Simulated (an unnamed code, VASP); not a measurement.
# TaC in two plane-wave programs

Wanted: the spread between two codes on one cell, functional and k mesh. The cell is taken from a series of runs on this material, whose earlier steps may have relaxed, scaled, displaced or heated it; both programs get it as it stands.

Program: the unnamed code. Level of theory: plane waves, with VASP 6.6.1 beside it; LDA. Results are calculated unless marked as measured.

### 1. Set-up

Symmetry: I4/mmm, No. 139, tetragonal system. Conventional cell: a = 3.246 Å, b = 3.246 Å, c = 4.360 Å, α = 90.00°, β = 90.00°, γ = 90.00°. C has 6 Ta at 2.18 to 2.30 Å nearest. Nearest to Ta lie 6 C at 2.18 to 2.30 Å. Farther neighbours are not listed.

As a file:

```xyz
2
Lattice="0.0000 2.2952 2.1800 2.2952 0.0000 2.1800 2.2952 2.2952 0.0000" Properties=species:S:1:pos:R:3 pbc="T T T"
C     2.2952    2.2952    2.1800
Ta    0.0000    0.0000    0.0000
```

### 2. VASP: zone-centre phonons, LDA

Second derivatives magnify differences that forces hide, and they need a tight electronic threshold.

Lines of VASP's logs that name or quote its potential files are left out.

Contents of INCAR:

```
SYSTEM = TaC
PREC = Accurate
ENCUT = 600
EDIFF = 1E-08
NELM = 120
ISMEAR = 1
SIGMA = 0.2
LREAL = .FALSE.
ALGO = Normal
GGA = CA
NBANDS = 13
LASPH = .TRUE.
LORBIT = 11
LWAVE = .FALSE.
LCHARG = .FALSE.
ISIF = 2
IBRION = 8
GGA_COMPAT = .FALSE.
KPAR = 2
```

Contents of POSCAR:

```
TaC
1.0
    0.0000000000      2.2951597533      2.1800019549
    2.2951597533      0.0000000000      2.1800019549
    2.2951597533      2.2951597533      0.0000000000
C Ta
1 1
Direct
    0.5000000000      0.5000000000      0.5000000000
    0.0000000000      0.0000000000      0.0000000000
```

Contents of KPOINTS:

```
Automatic mesh
0
Gamma
16 16 16
0 0 0
```

The projector-augmented-wave data sets are C and Ta_pv (LDA family, release 64).

Run with:

```console
$ mpirun -np 2 vasp_std
```

Numbers of over 12 decimals in the logs are rounded to 6 here.

Output:

```text
[banner, memory and clock lines left out]
running    2 mpi-ranks, on    1 nodes
 distrk:  each k-point on    1 cores,    2 groups
 distr:  one band on    1 cores,    1 groups

 POSCAR found type information on POSCAR C Ta
 POSCAR found :  2 types and       2 ions
 LDA part: xc-table for (Slater(with rela. corr.)+CA(PZ))
 , standard interpolation
 POSCAR, INCAR and KPOINTS ok, starting setup
 FFT: planning ... GRIDC
 FFT: planning ... GRID_SOFT
 FFT: planning ... GRID
 WAVECAR not read
 entering main loop
       N       E                     dE             d eps       ncg     rms          rms(c)
DAV:   1     0.854251203530E+02    0.85425E+02   -0.86348E+03  9074   0.125E+03
DAV:   2    -0.245389489067E+02   -0.10996E+03   -0.10498E+03 10889   0.313E+02
DAV:   3    -0.276393792966E+02   -0.31004E+01   -0.30674E+01 11301   0.468E+01
DAV:   4    -0.276650514583E+02   -0.25672E-01   -0.25657E-01  9904   0.456E+00
DAV:   5    -0.276652418147E+02   -0.19036E-03   -0.19035E-03 11240   0.367E-01    0.229E+01
DAV:   6    -0.242443237540E+02    0.34209E+01   -0.99794E+00 10604   0.270E+01    0.813E+00
DAV:   7    -0.241768577307E+02    0.67466E-01   -0.48447E-01 10244   0.541E+00    0.545E+00
DAV:   8    -0.241419625770E+02    0.34895E-01   -0.13420E-01 10749   0.269E+00    0.102E+00
DAV:   9    -0.241365640606E+02    0.53985E-02   -0.15377E-02 10574   0.771E-01    0.154E-01
DAV:  10    -0.241364856092E+02    0.78451E-04   -0.80066E-04 11217   0.336E-01    0.448E-02
DAV:  11    -0.241364430015E+02    0.42608E-04   -0.14003E-04 10878   0.103E-01    0.122E-02
DAV:  12    -0.241364413385E+02    0.16630E-05   -0.10804E-05 10829   0.297E-02    0.457E-03
DAV:  13    -0.241364412641E+02    0.74386E-07   -0.61916E-07 10944   0.569E-03    0.193E-03
DAV:  14    -0.241364412633E+02    0.73055E-09   -0.18687E-08  9465   0.147E-03
   1 F= -.24136441E+02 E0= -.24136194E+02  d E =-.741014E-03
 Linear response reoptimize wavefunctions to high precision
DAV:   1    -0.241364412634E+02   -0.44565E-10   -0.11776E-09  8356   0.334E-04
DAV:   2    -0.241364412634E+02   -0.27740E-10   -0.18982E-10  4957   0.122E-04
 Linear response DOF=           4
 Linear response progress:
  Degree of freedom:   1/  4
       N       E                     dE             d eps       ncg     rms          rms(c)
RMM:   1    -0.120970293967E+00   -0.12097E+00    0.34446E-02 35817   0.205E+00
RMM:   2    -0.117273909362E+00    0.36964E-02   -0.30519E-03 27799   0.377E-01    0.145E-01
RMM:   3    -0.117568367917E+00   -0.29446E-03   -0.78427E-04 24617   0.171E-01    0.678E-02
RMM:   4    -0.118358032810E+00   -0.78966E-03   -0.42148E-04 25896   0.120E-01    0.157E-02
RMM:   5    -0.118367661638E+00   -0.96288E-05   -0.16737E-05 28846   0.309E-02    0.288E-03
RMM:   6    -0.118370613421E+00   -0.29518E-05   -0.12049E-06 28766   0.715E-03    0.104E-03
RMM:   7    -0.118362249172E+00    0.83642E-05   -0.14804E-07 29951   0.216E-03    0.219E-04
RMM:   8    -0.118363945415E+00   -0.16962E-05   -0.26807E-08 30536   0.682E-04    0.104E-04
RMM:   9    -0.118362979053E+00    0.96636E-06   -0.55699E-09 29603   0.256E-04    0.175E-05
RMM:  10    -0.118362831039E+00    0.14801E-06    0.39293E-09 33225   0.871E-05    0.895E-06
RMM:  11    -0.118362908149E+00   -0.77110E-07   -0.70305E-09 30900   0.300E-05    0.154E-06
RMM:  12    -0.118362919958E+00   -0.11810E-07   -0.20078E-09 31060   0.112E-05    0.847E-07
RMM:  13    -0.118362919440E+00    0.51885E-09   -0.24458E-09 20589   0.525E-06    0.471E-07
 first order change of Fermi-energy   0.17038E-03
 force on displaced ion       1 direction 1 :  -7.902   0.000   0.000
 Linear response progress:
  Degree of freedom:   2/  4
       N       E                     dE             d eps       ncg     rms          rms(c)
RMM:   1    -0.126608418300E+00   -0.12661E+00    0.18232E-02 19583   0.225E+00
RMM:   2    -0.120734869545E+00    0.58735E-02   -0.39838E-03 15657   0.428E-01    0.163E-01
RMM:   3    -0.121014017412E+00   -0.27915E-03   -0.10511E-03 13922   0.200E-01    0.766E-02
RMM:   4    -0.121890110057E+00   -0.87609E-03   -0.49826E-04 14732   0.132E-01    0.191E-02
RMM:   5    -0.121943998118E+00   -0.53888E-04   -0.22611E-05 15927   0.366E-02    0.361E-03
RMM:   6    -0.121957048733E+00   -0.13051E-04   -0.19572E-06 16057   0.905E-03    0.161E-03
RMM:   7    -0.121948361936E+00    0.86868E-05   -0.20130E-07 16086   0.275E-03    0.255E-04
RMM:   8    -0.121950677710E+00   -0.23158E-05   -0.33097E-08 17132   0.879E-04    0.139E-04
RMM:   9    -0.121950024046E+00    0.65366E-06   -0.24907E-08 16952   0.287E-04    0.201E-05
RMM:  10    -0.121949841721E+00    0.18232E-06   -0.13289E-08 18077   0.926E-05    0.853E-06
RMM:  11    -0.121949852213E+00   -0.10492E-07   -0.92979E-09 18029   0.285E-05    0.287E-06
RMM:  12    -0.121949864091E+00   -0.11878E-07   -0.26850E-10 16502   0.112E-05    0.515E-07
RMM:  13    -0.121949862316E+00    0.17750E-08   -0.95731E-10  9374   0.512E-06    0.453E-07
 first order change of Fermi-energy  -0.14914E-04
 force on displaced ion       1 direction 3 :   0.000   0.000 -15.573
 Linear response progress:
  Degree of freedom:   3/  4
       N       E                     dE             d eps       ncg     rms          rms(c)
RMM:   1    -0.144140756463E+00   -0.14414E+00    0.10754E+01 16667   0.260E+01
RMM:   2    -0.172698175675E+00   -0.28557E-01   -0.30727E-02 25593   0.164E+00    0.106E-01
RMM:   3    -0.171795226376E+00    0.90295E-03   -0.13322E-03 29667   0.244E-01    0.510E-02
RMM:   4    -0.171148741165E+00    0.64649E-03   -0.19837E-04 32056   0.994E-02    0.201E-02
RMM:   5    -0.170920073918E+00    0.22867E-03   -0.21818E-05 32000   0.258E-02    0.326E-03
RMM:   6    -0.170926703486E+00   -0.66296E-05   -0.35575E-06 31284   0.903E-03    0.100E-03
RMM:   7    -0.170924964468E+00    0.17390E-05   -0.28328E-06 33273   0.318E-03    0.428E-04
RMM:   8    -0.170926322051E+00   -0.13576E-05   -0.10599E-06 32826   0.134E-03    0.125E-04
RMM:   9    -0.170927330307E+00   -0.10083E-05   -0.48964E-07 33202   0.611E-04    0.553E-05
RMM:  10    -0.170927936257E+00   -0.60595E-06   -0.26813E-07 30959   0.333E-04    0.192E-05
RMM:  11    -0.170928103473E+00   -0.16722E-06   -0.73726E-08 32895   0.188E-04    0.850E-06
RMM:  12    -0.170928164001E+00   -0.60528E-07   -0.54525E-08 35534   0.101E-04    0.219E-06
RMM:  13    -0.170928180827E+00   -0.16827E-07   -0.19887E-08 31510   0.596E-05    0.163E-06
RMM:  14    -0.170928204151E+00   -0.23323E-07   -0.16096E-08 29445   0.391E-05    0.944E-07
RMM:  15    -0.170928251568E+00   -0.47418E-07   -0.25590E-09 30334   0.288E-05    0.166E-06
RMM:  16    -0.170928219807E+00    0.31761E-07   -0.11308E-09 26998   0.198E-05    0.805E-07
RMM:  17    -0.170928232682E+00   -0.12875E-07    0.26163E-10 22059   0.128E-05    0.135E-07
RMM:  18    -0.170928231032E+00    0.16504E-08   -0.47451E-10 13243   0.913E-06    0.324E-07
 first order change of Fermi-energy  -0.27265E-04
 force on displaced ion       2 direction 1 :  -7.900   0.000   0.000
 Linear response progress:
  Degree of freedom:   4/  4
       N       E                     dE             d eps       ncg     rms          rms(c)
RMM:   1    -0.137276211789E+00   -0.13728E+00    0.11361E+01  9405   0.267E+01
RMM:   2    -0.167628173101E+00   -0.30352E-01   -0.29912E-02 14429   0.163E+00    0.142E-01
RMM:   3    -0.166454048710E+00    0.11741E-02   -0.14806E-03 16408   0.266E-01    0.688E-02
RMM:   4    -0.165655668438E+00    0.79838E-03   -0.30407E-04 17405   0.128E-01    0.231E-02
RMM:   5    -0.165462623418E+00    0.19305E-03   -0.28252E-05 17784   0.318E-02    0.564E-03
RMM:   6    -0.165434979101E+00    0.27644E-04   -0.45575E-06 17802   0.101E-02    0.123E-03
RMM:   7    -0.165427280240E+00    0.76989E-05   -0.18081E-07 18179   0.335E-03    0.451E-04
RMM:   8    -0.165428914311E+00   -0.16341E-05   -0.28790E-07 18522   0.147E-03    0.154E-04
RMM:   9    -0.165430286525E+00   -0.13722E-05   -0.33458E-07 18361   0.684E-04    0.582E-05
RMM:  10    -0.165430874126E+00   -0.58760E-06   -0.23168E-07 17188   0.400E-04    0.273E-05
RMM:  11    -0.165431121042E+00   -0.24692E-06   -0.10412E-07 19133   0.207E-04    0.544E-06
RMM:  12    -0.165431143220E+00   -0.22179E-07   -0.65426E-08 19021   0.115E-04    0.268E-06
RMM:  13    -0.165431146095E+00   -0.28743E-08   -0.45889E-08 15938   0.685E-05    0.338E-06
 first order change of Fermi-energy   0.21668E-03
 force on displaced ion       2 direction 3 :   0.000   0.000 -15.578
 Linear response finished
```

From OUTCAR (step 2):

```text
ion  position               nearest neighbor table
   1  0.500  0.500  0.500-   2 2.18   2 2.18   2 2.30   2 2.30   2 2.30   2 2.30
   2  0.000  0.000  0.000-   1 2.18   1 2.18   1 2.30   1 2.30   1 2.30   1 2.30

  LATTYP: Found a body centered tetragonal cell.
 ALAT       =     3.2458460509
 C/A-ratio  =     1.3432565320

 Subroutine GETGRP returns: Found 16 space group operations
 (whereof 16 operations were pure point group operations)

The static configuration has the point symmetry D_4h.

 Found    349 irreducible k-points:

   k-points           NKPTS =    349   k-points in BZ     NKDIM =    349   number of bands    NBANDS=     13

   dimension x,y,z NGX =    28 NGY =   28 NGZ =   28
   dimension x,y,z NGXF=    56 NGYF=   56 NGZF=   56

   ENCUT  =  600.0 eV  44.10 Ry    6.64 a.u.   6.32  6.32  6.48*2*pi/ulx,y,z

   NELECT =      15.0000    total number of electrons

 k-points in reciprocal lattice and weights: Automatic mesh
   0.00000000  0.00000000  0.00000000       0.000
   0.06250000  0.00000000  0.00000000       0.002
   0.12500000  0.00000000  0.00000000       0.002
   0.18750000  0.00000000  0.00000000       0.002
   0.25000000  0.00000000  0.00000000       0.002
   0.31250000  0.00000000  0.00000000       0.002
   0.37500000  0.00000000  0.00000000       0.002
   0.43750000  0.00000000  0.00000000       0.002
   0.50000000  0.00000000  0.00000000       0.001
[...]
-0.31250000  0.18750000  0.50000000       0.001
  -0.25000000  0.25000000  0.50000000       0.000

 average (electrostatic) potential at core
       1 -51.3290       2 -36.1369

  Total       -3.8868753     -3.8868753      0.2283842      0.0000000     -0.0000000      0.0000000
  in kB     -271.1430440   -271.1430440     15.9317644      0.0000000     -0.0000000      0.0000000
  external PRESSURE =    -175.4514412 kB  Pullay stress =       0.0000000 kB

  energy-cutoff  :      600.00
  volume of cell :       22.97
      direct lattice vectors                 reciprocal lattice vectors
     0.000000000  2.295159753  2.180001955    -0.217849759  0.217849759  0.229357592
     2.295159753  0.000000000  2.180001955     0.217849759 -0.217849759  0.229357592
     2.295159753  2.295159753  0.000000000     0.217849759  0.217849759 -0.229357592

 POSITION                                       TOTAL-FORCE (eV/Angst)
 -----------------------------------------------------------------------------------
      2.29516      2.29516      2.18000         0.000000     -0.000000     -0.000000
      0.00000      0.00000      0.00000         0.000000      0.000000      0.000000
 -----------------------------------------------------------------------------------
    total drift:                                0.000000      0.000000      0.000000

 Eigenvectors and eigenvalues of the dynamical matrix
 ----------------------------------------------------

   1 f  =   18.382431 THz   115.500221 2PiTHz  613.171900 cm-1    76.023592 meV
             X         Y         Z           dx          dy          dz
      2.295160  2.295160  2.180002     0.000000    0.000000    0.968367
      0.000000  0.000000  0.000000     0.000000    0.000000   -0.249530

   2 f  =   13.094667 THz    82.276220 2PiTHz  436.791080 cm-1    54.155167 meV
             X         Y         Z           dx          dy          dz
      2.295160  2.295160  2.180002     0.968386    0.000000    0.000000
      0.000000  0.000000  0.000000    -0.249455    0.000000    0.000000

   3 f  =   13.094667 THz    82.276220 2PiTHz  436.791080 cm-1    54.155167 meV
             X         Y         Z           dx          dy          dz
      2.295160  2.295160  2.180002     0.000000    0.968386    0.000000
      0.000000  0.000000  0.000000     0.000000   -0.249455    0.000000

   4 f/i=    0.000498 THz     0.003129 2PiTHz    0.016611 cm-1     0.002060 meV
             X         Y         Z           dx          dy          dz
      2.295160  2.295160  2.180002     0.000000   -0.249455    0.000000
      0.000000  0.000000  0.000000     0.000000   -0.968386    0.000000

   5 f/i=    0.000498 THz     0.003129 2PiTHz    0.016611 cm-1     0.002060 meV
             X         Y         Z           dx          dy          dz
      2.295160  2.295160  2.180002    -0.249455    0.000000    0.000000
      0.000000  0.000000  0.000000    -0.968386    0.000000    0.000000

   6 f/i=    0.000719 THz     0.004515 2PiTHz    0.023970 cm-1     0.002972 meV
             X         Y         Z           dx          dy          dz
      2.295160  2.295160  2.180002     0.000000    0.000000   -0.249530
      0.000000  0.000000  0.000000     0.000000    0.000000   -0.968367

 ELASTIC MODULI CONTR FROM IONIC RELAXATION (kBar)
 Direction    XX          YY          ZZ          XY          YZ          ZX
 --------------------------------------------------------------------------------
 XX           0.0000      0.0000      0.0000      0.0000      0.0000      0.0000
 YY           0.0000      0.0000      0.0000      0.0000      0.0000      0.0000
 ZZ           0.0000      0.0000      0.0000      0.0000      0.0000      0.0000
 XY           0.0000      0.0000      0.0000      0.0000      0.0000      0.0000
 YZ           0.0000      0.0000      0.0000      0.0000      0.0000      0.0000
 ZX           0.0000      0.0000      0.0000      0.0000      0.0000      0.0000
 --------------------------------------------------------------------------------
```

[end of part 1 of 2]

[Lines on the potential files, build, host, timing and source positions are cut from VASP's logs without a mark.]

[Logs are printed without paths, hosts, clocks, repeated set-up lines and the standing remarks that a program may print on its own settings, such as how far it seeks lower states.]

[Hosts, paths, dates, database ids (printed as entryN), source tags and the programs' standing remarks are cut or masked in the printed files.]

[VASP runs that did not converge can be left out without a line of their own.]
